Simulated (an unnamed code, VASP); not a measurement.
# Cross-check of Ta2O5 between VASP and the unnamed code

Aim: how closely do two programs agree when they are given the same cell, functional and k mesh? The cell is taken from a series of runs on this material, whose earlier steps may have relaxed, scaled, displaced or heated it; both programs get it as it stands.

Main program and level: unnamed code; plane waves, with VASP 6.6.1 beside it; HSE06.

### 1. The starting structure

It takes space group Pbam (No. 55, orthorhombic). Conventional cell: a = 5.818 Å, b = 10.095 Å, c = 3.571 Å, α = 90.00°, β = 90.00°, γ = 90.00°. Nearest to Ta lie 5 O at 1.81 to 2.02 Å. Nearest to O lie 2 Ta at 1.90 Å. Nearest to O lie 2 Ta at 1.81 to 2.02 Å. Nearest to O lie 2 Ta at 1.89 Å. Farther neighbours and most contacts between anions are not listed.

As a file:

```xyz
14
Lattice="5.8183 0.0000 0.0000 0.0000 10.0948 0.0000 0.0000 0.0000 3.5714" Properties=species:S:1:pos:R:3 pbc="T T T"
Ta    1.3114    8.7305    1.7857
Ta    4.5069    1.3643    1.7857
Ta    4.2205    6.4117    1.7857
Ta    1.5978    3.6831    1.7857
O     1.7689    9.1944    0.0000
O     4.0494    0.9004    0.0000
O     4.6781    5.9478    0.0000
O     1.1402    4.1470    0.0000
O     3.1399    7.8648    1.7857
O     2.6784    2.2300    1.7857
O     0.2308    7.2774    1.7857
O     5.5875    2.8174    1.7857
O     0.0000    0.0000    1.7857
O     2.9092    5.0474    1.7857
```

### 2. VASP: single point, HSE06

With cell and atoms fixed, the geometry can't cause a difference; cores, projectors, grids and the points listed under the comparison can.

Lines of VASP's logs that name or quote its potential files are left out.

The run reads the wave functions of an earlier VASP run, which isn't shown here.

INCAR

```
SYSTEM = Ta2O5
PREC = Accurate
ENCUT = 520
EDIFF = 1E-06
NELM = 100
ISMEAR = 0
SIGMA = 0.01
LREAL = .FALSE.
ALGO = Normal
LHFCALC = .TRUE.
AEXX = 0.25
GGA = PE
HFSCREEN = 0.208
LASPH = .TRUE.
NBANDS = 66
PRECFOCK = Fast
LORBIT = 11
LWAVE = .FALSE.
LCHARG = .FALSE.
ISIF = 2
```

POSCAR

```
Ta2O5
1.0
    5.8183170500      0.0000000000      0.0000000000
    0.0000000000     10.0947929100      0.0000000000
    0.0000000000      0.0000000000      3.5714265100
Ta O
4 10
Direct
    0.2253898190      0.8648525001      0.5000000000
    0.7746101810      0.1351474999      0.5000000000
    0.7253898190      0.6351474999      0.5000000000
    0.2746101810      0.3648525001      0.5000000000
    0.3040266649      0.9108046702      0.0000000000
    0.6959733351      0.0891953298      0.0000000000
    0.8040266649      0.5891953298      0.0000000000
    0.1959733351      0.4108046702      0.0000000000
    0.5396640107      0.7790980863      0.5000000000
    0.4603359893      0.2209019137      0.5000000000
    0.0396640107      0.7209019137      0.5000000000
    0.9603359893      0.2790980863      0.5000000000
    0.0000000000      0.0000000000      0.5000000000
    0.5000000000      0.5000000000      0.5000000000
```

KPOINTS

```
Automatic mesh
0
Gamma
2 2 4
0 0 0
```

Potentials, in the order of the species: Ta_pv and O (PBE family, release 64).

Started as:

```bash
> export OMP_NUM_THREADS=4
> mpirun -np 1 vasp_std
```

Numbers of over 12 decimals in the logs are rounded to 6 here.

Log:

```text
[banner, memory and clock lines left out]
running    1 mpi-ranks, on    1 nodes
 distrk:  each k-point on    1 cores,    1 groups
 distr:  one band on    1 cores,    1 groups
 Offloading initialized ...    1 GPUs detected
 POSCAR found type information on POSCAR TaO
 POSCAR found :  2 types and      14 ions
 LDA part: xc-table for (Slater+PW92), standard interpolation
 found WAVECAR, reading the header
 POSCAR, INCAR and KPOINTS ok, starting setup
 FFT: planning ... GRIDC
 FFT: planning ... GRID_SOFT
 FFT: planning ... GRID
 reading WAVECAR
 the WAVECAR file was read successfully
 initial charge from wavefunction
 entering main loop
       N       E                     dE             d eps       ncg     rms          rms(c)
DAV:   1    -0.163769903748E+03   -0.16377E+03   -0.29658E+00  1680   0.964E+00    0.510E+00
DAV:   2    -0.163689525093E+03    0.80379E-01   -0.43883E-01  1744   0.402E+00    0.247E+00
DAV:   3    -0.163678691103E+03    0.10834E-01   -0.90639E-02  1868   0.144E+00    0.109E+00
DAV:   4    -0.163675260012E+03    0.34311E-02   -0.11507E-02  1896   0.502E-01    0.551E-01
DAV:   5    -0.163674205729E+03    0.10543E-02   -0.45186E-03  1768   0.273E-01    0.278E-01
DAV:   6    -0.163674083973E+03    0.12176E-03   -0.30241E-04  1900   0.892E-02    0.143E-01
DAV:   7    -0.163674022267E+03    0.61706E-04   -0.88806E-05  1864   0.459E-02    0.776E-02
DAV:   8    -0.163674017614E+03    0.46531E-05   -0.21520E-05  1882   0.231E-02    0.458E-02
DAV:   9    -0.163674017198E+03    0.41509E-06   -0.53081E-06  1678   0.132E-02
   1 F= -.16367402E+03 E0= -.16367402E+03  d E =-.448592E-63
```

Hardware: 1 × NVIDIA H100 80GB HBM3 (shared with other runs) with 1 MPI rank × 4 threads of AMD EPYC 7R13 (Zen 3), shared host.

Parts of OUTCAR (step 2):

```text
ion  position               nearest neighbor table
   1  0.225  0.865  0.500-  11 1.81  13 1.89   5 1.90   5 1.90   9 2.02
   2  0.775  0.135  0.500-  12 1.81  13 1.89   6 1.90   6 1.90  10 2.02
   3  0.725  0.635  0.500-   9 1.81  14 1.89   7 1.90   7 1.90  11 2.02
   4  0.275  0.365  0.500-  10 1.81  14 1.89   8 1.90   8 1.90  12 2.02
   5  0.304  0.911  0.000-   1 1.90   1 1.90
   6  0.696  0.089  0.000-   2 1.90   2 1.90
   7  0.804  0.589  0.000-   3 1.90   3 1.90
   8  0.196  0.411  0.000-   4 1.90   4 1.90
   9  0.540  0.779  0.500-   3 1.81   1 2.02
  10  0.460  0.221  0.500-   4 1.81   2 2.02
  11  0.040  0.721  0.500-   1 1.81   3 2.02
  12  0.960  0.279  0.500-   2 1.81   4 2.02
  13  0.000  0.000  0.500-   1 1.89   2 1.89
  14  0.500  0.500  0.500-   3 1.89   4 1.89

  LATTYP: Found a simple orthorhombic cell.
 ALAT       =     3.5714265100
 B/A-ratio  =     1.6291297143
 C/A-ratio  =     2.8265436463

 Subroutine GETGRP returns: Found  8 space group operations
 (whereof  4 operations were pure point group operations)

The static configuration has the point symmetry C_2h.
 The point group associated with its full space group is D_2h.

 Found     12 irreducible k-points:

   k-points           NKPTS =     12   k-points in BZ     NKDIM =     16   number of bands    NBANDS=     66

   dimension x,y,z NGX =    48 NGY =   80 NGZ =   28
   dimension x,y,z NGXF=    96 NGYF=  160 NGZF=   56

   ENCUT  =  520.0 eV  38.22 Ry    6.18 a.u.  10.82 18.77  6.64*2*pi/ulx,y,z

   NELECT =     104.0000    total number of electrons

 k-points in reciprocal lattice and weights: Automatic mesh
   0.00000000  0.00000000  0.00000000       0.063
   0.50000000  0.00000000  0.00000000       0.063
   0.00000000  0.50000000  0.00000000       0.063
   0.50000000  0.50000000  0.00000000       0.063
   0.00000000  0.00000000  0.25000000       0.125
   0.50000000  0.00000000  0.25000000       0.125
   0.00000000  0.50000000  0.25000000       0.125
   0.50000000  0.50000000  0.25000000       0.125
   0.00000000  0.00000000  0.50000000       0.063
   0.50000000  0.00000000  0.50000000       0.063
   0.00000000  0.50000000  0.50000000       0.063
   0.50000000  0.50000000  0.50000000       0.063

  exchange ACFDT corr.  =         0.00000000  see jH, gK, PRB 81, 115126

 average (electrostatic) potential at core
       1 -37.4690       2 -37.4689       3 -37.4690       4 -37.4690       5 -67.2583
       6 -67.2583       7 -67.2583       8 -67.2583       9 -67.6932      10 -67.6932
      11 -67.6932      12 -67.6932      13 -67.2724      14 -67.2724

 E-fermi :  -0.5967

 k-point     1 :       0.0000    0.0000    0.0000
  band No.  band energies     occupation
    ...
     48      -2.1018      2.00000
     49      -1.8763      2.00000
     50      -1.5856      2.00000
     51      -1.5429      2.00000
     52      -1.4895      2.00000
     53       3.7965      0.00000
     54       4.2092      0.00000
     55       4.2764      0.00000
     56       5.0657      0.00000
     57       5.4083      0.00000
    ...

 k-point     2 :       0.5000    0.0000    0.0000
  band No.  band energies     occupation
    ...
     48      -2.1594      2.00000
     49      -2.0162      2.00000
     50      -2.0162      2.00000
     51      -1.5045      2.00000
     52      -1.5045      2.00000
     53       4.0725      0.00000
     54       4.0725      0.00000
     55       5.3428      0.00000
     56       5.3428      0.00000
     57       5.7864      0.00000
    ...

 k-point     3 :       0.0000    0.5000    0.0000
  band No.  band energies     occupation
    ...
     48      -2.1528      2.00000
     49      -1.6806      2.00000
     50      -1.6806      2.00000
     51      -1.5544      2.00000
     52      -1.5544      2.00000
     53       3.9912      0.00000
     54       3.9912      0.00000
     55       4.8069      0.00000
     56       4.8069      0.00000
     57       5.8112      0.00000
    ...

  Total        7.4197057      6.6781174      8.0639664      0.0000000      0.0000000      0.0000000
  in kB       56.6709831     51.0068042     61.5917832      0.0000000      0.0000000      0.0000000
  external PRESSURE =      56.4231902 kB  Pullay stress =       0.0000000 kB

  energy-cutoff  :      520.00
  volume of cell :      209.77
      direct lattice vectors                 reciprocal lattice vectors
     5.818317050  0.000000000  0.000000000     0.171871005  0.000000000  0.000000000
     0.000000000 10.094792910  0.000000000     0.000000000  0.099060972  0.000000000
     0.000000000  0.000000000  3.571426510     0.000000000  0.000000000  0.280000162

 POSITION                                       TOTAL-FORCE (eV/Angst)
 -----------------------------------------------------------------------------------
      1.31139      8.73051      1.78571        -0.097090      0.023476     -0.000000
      4.50693      1.36429      1.78571         0.097090     -0.023476     -0.000000
      4.22055      6.41168      1.78571        -0.097090     -0.023476     -0.000000
      1.59777      3.68311      1.78571         0.097090      0.023476      0.000000
      1.76892      9.19438      0.00000         0.043008      0.075063     -0.000000
      4.04939      0.90041      0.00000        -0.043008     -0.075063     -0.000000
      4.67808      5.94780      0.00000         0.043008     -0.075063     -0.000000
      1.14023      4.14699      0.00000        -0.043008      0.075063     -0.000000
      3.13994      7.86483      1.78571         0.129425      0.031636     -0.000000
      2.67838      2.22996      1.78571        -0.129425     -0.031636     -0.000000
      0.23078      7.27736      1.78571         0.129425     -0.031636     -0.000000
      5.58754      2.81744      1.78571        -0.129425      0.031636     -0.000000
      0.00000      0.00000      1.78571         0.000000      0.000000     -0.000000
      2.90916      5.04740      1.78571         0.000000      0.000000     -0.000000
 -----------------------------------------------------------------------------------
    total drift:                               -0.000024      0.000000     -0.000048

  FREE ENERGIE OF THE ION-ELECTRON SYSTEM (eV)
  ---------------------------------------------------
  free  energy   TOTEN  =      -163.6740171985 eV

  energy  without entropy=     -163.6740171985  energy(sigma->0) =     -163.67401720

 total charge
# of ion       s       p       d       tot
------------------------------------------
    1        0.383   6.382   2.199   8.964
    2        0.383   6.382   2.199   8.964
    3        0.383   6.382   2.199   8.964
    4        0.383   6.382   2.199   8.964
    5        1.578   3.576   0.000   5.153
    6        1.578   3.576   0.000   5.153
    7        1.578   3.576   0.000   5.153
    8        1.578   3.576   0.000   5.153
    9        1.578   3.565   0.000   5.143
   10        1.578   3.565   0.000   5.143
   11        1.578   3.565   0.000   5.143
   12        1.578   3.565   0.000   5.143
   13        1.576   3.588   0.000   5.164
   14        1.576   3.588   0.000   5.164
--------------------------------------------------
tot         17.309  61.266   8.796  87.371

[... 3 further parts left out ...]
```

The run ends at a pressure of 5.64 GPa, with forces up to 0.13 eV/Å.

(Continued in part 2 of 2.)

[Lines on the potential files, build, host, timing and source positions are cut from VASP's logs without a mark.]

[Logs are printed without paths, hosts, clocks, repeated set-up lines and the standing remarks that a program may print on its own settings, such as how far it seeks lower states.]

[Hosts, paths, dates, database ids (printed as entryN), source tags and the programs' standing remarks are cut or masked in the printed files.]

[VASP runs that did not converge can be left out without a line of their own.]
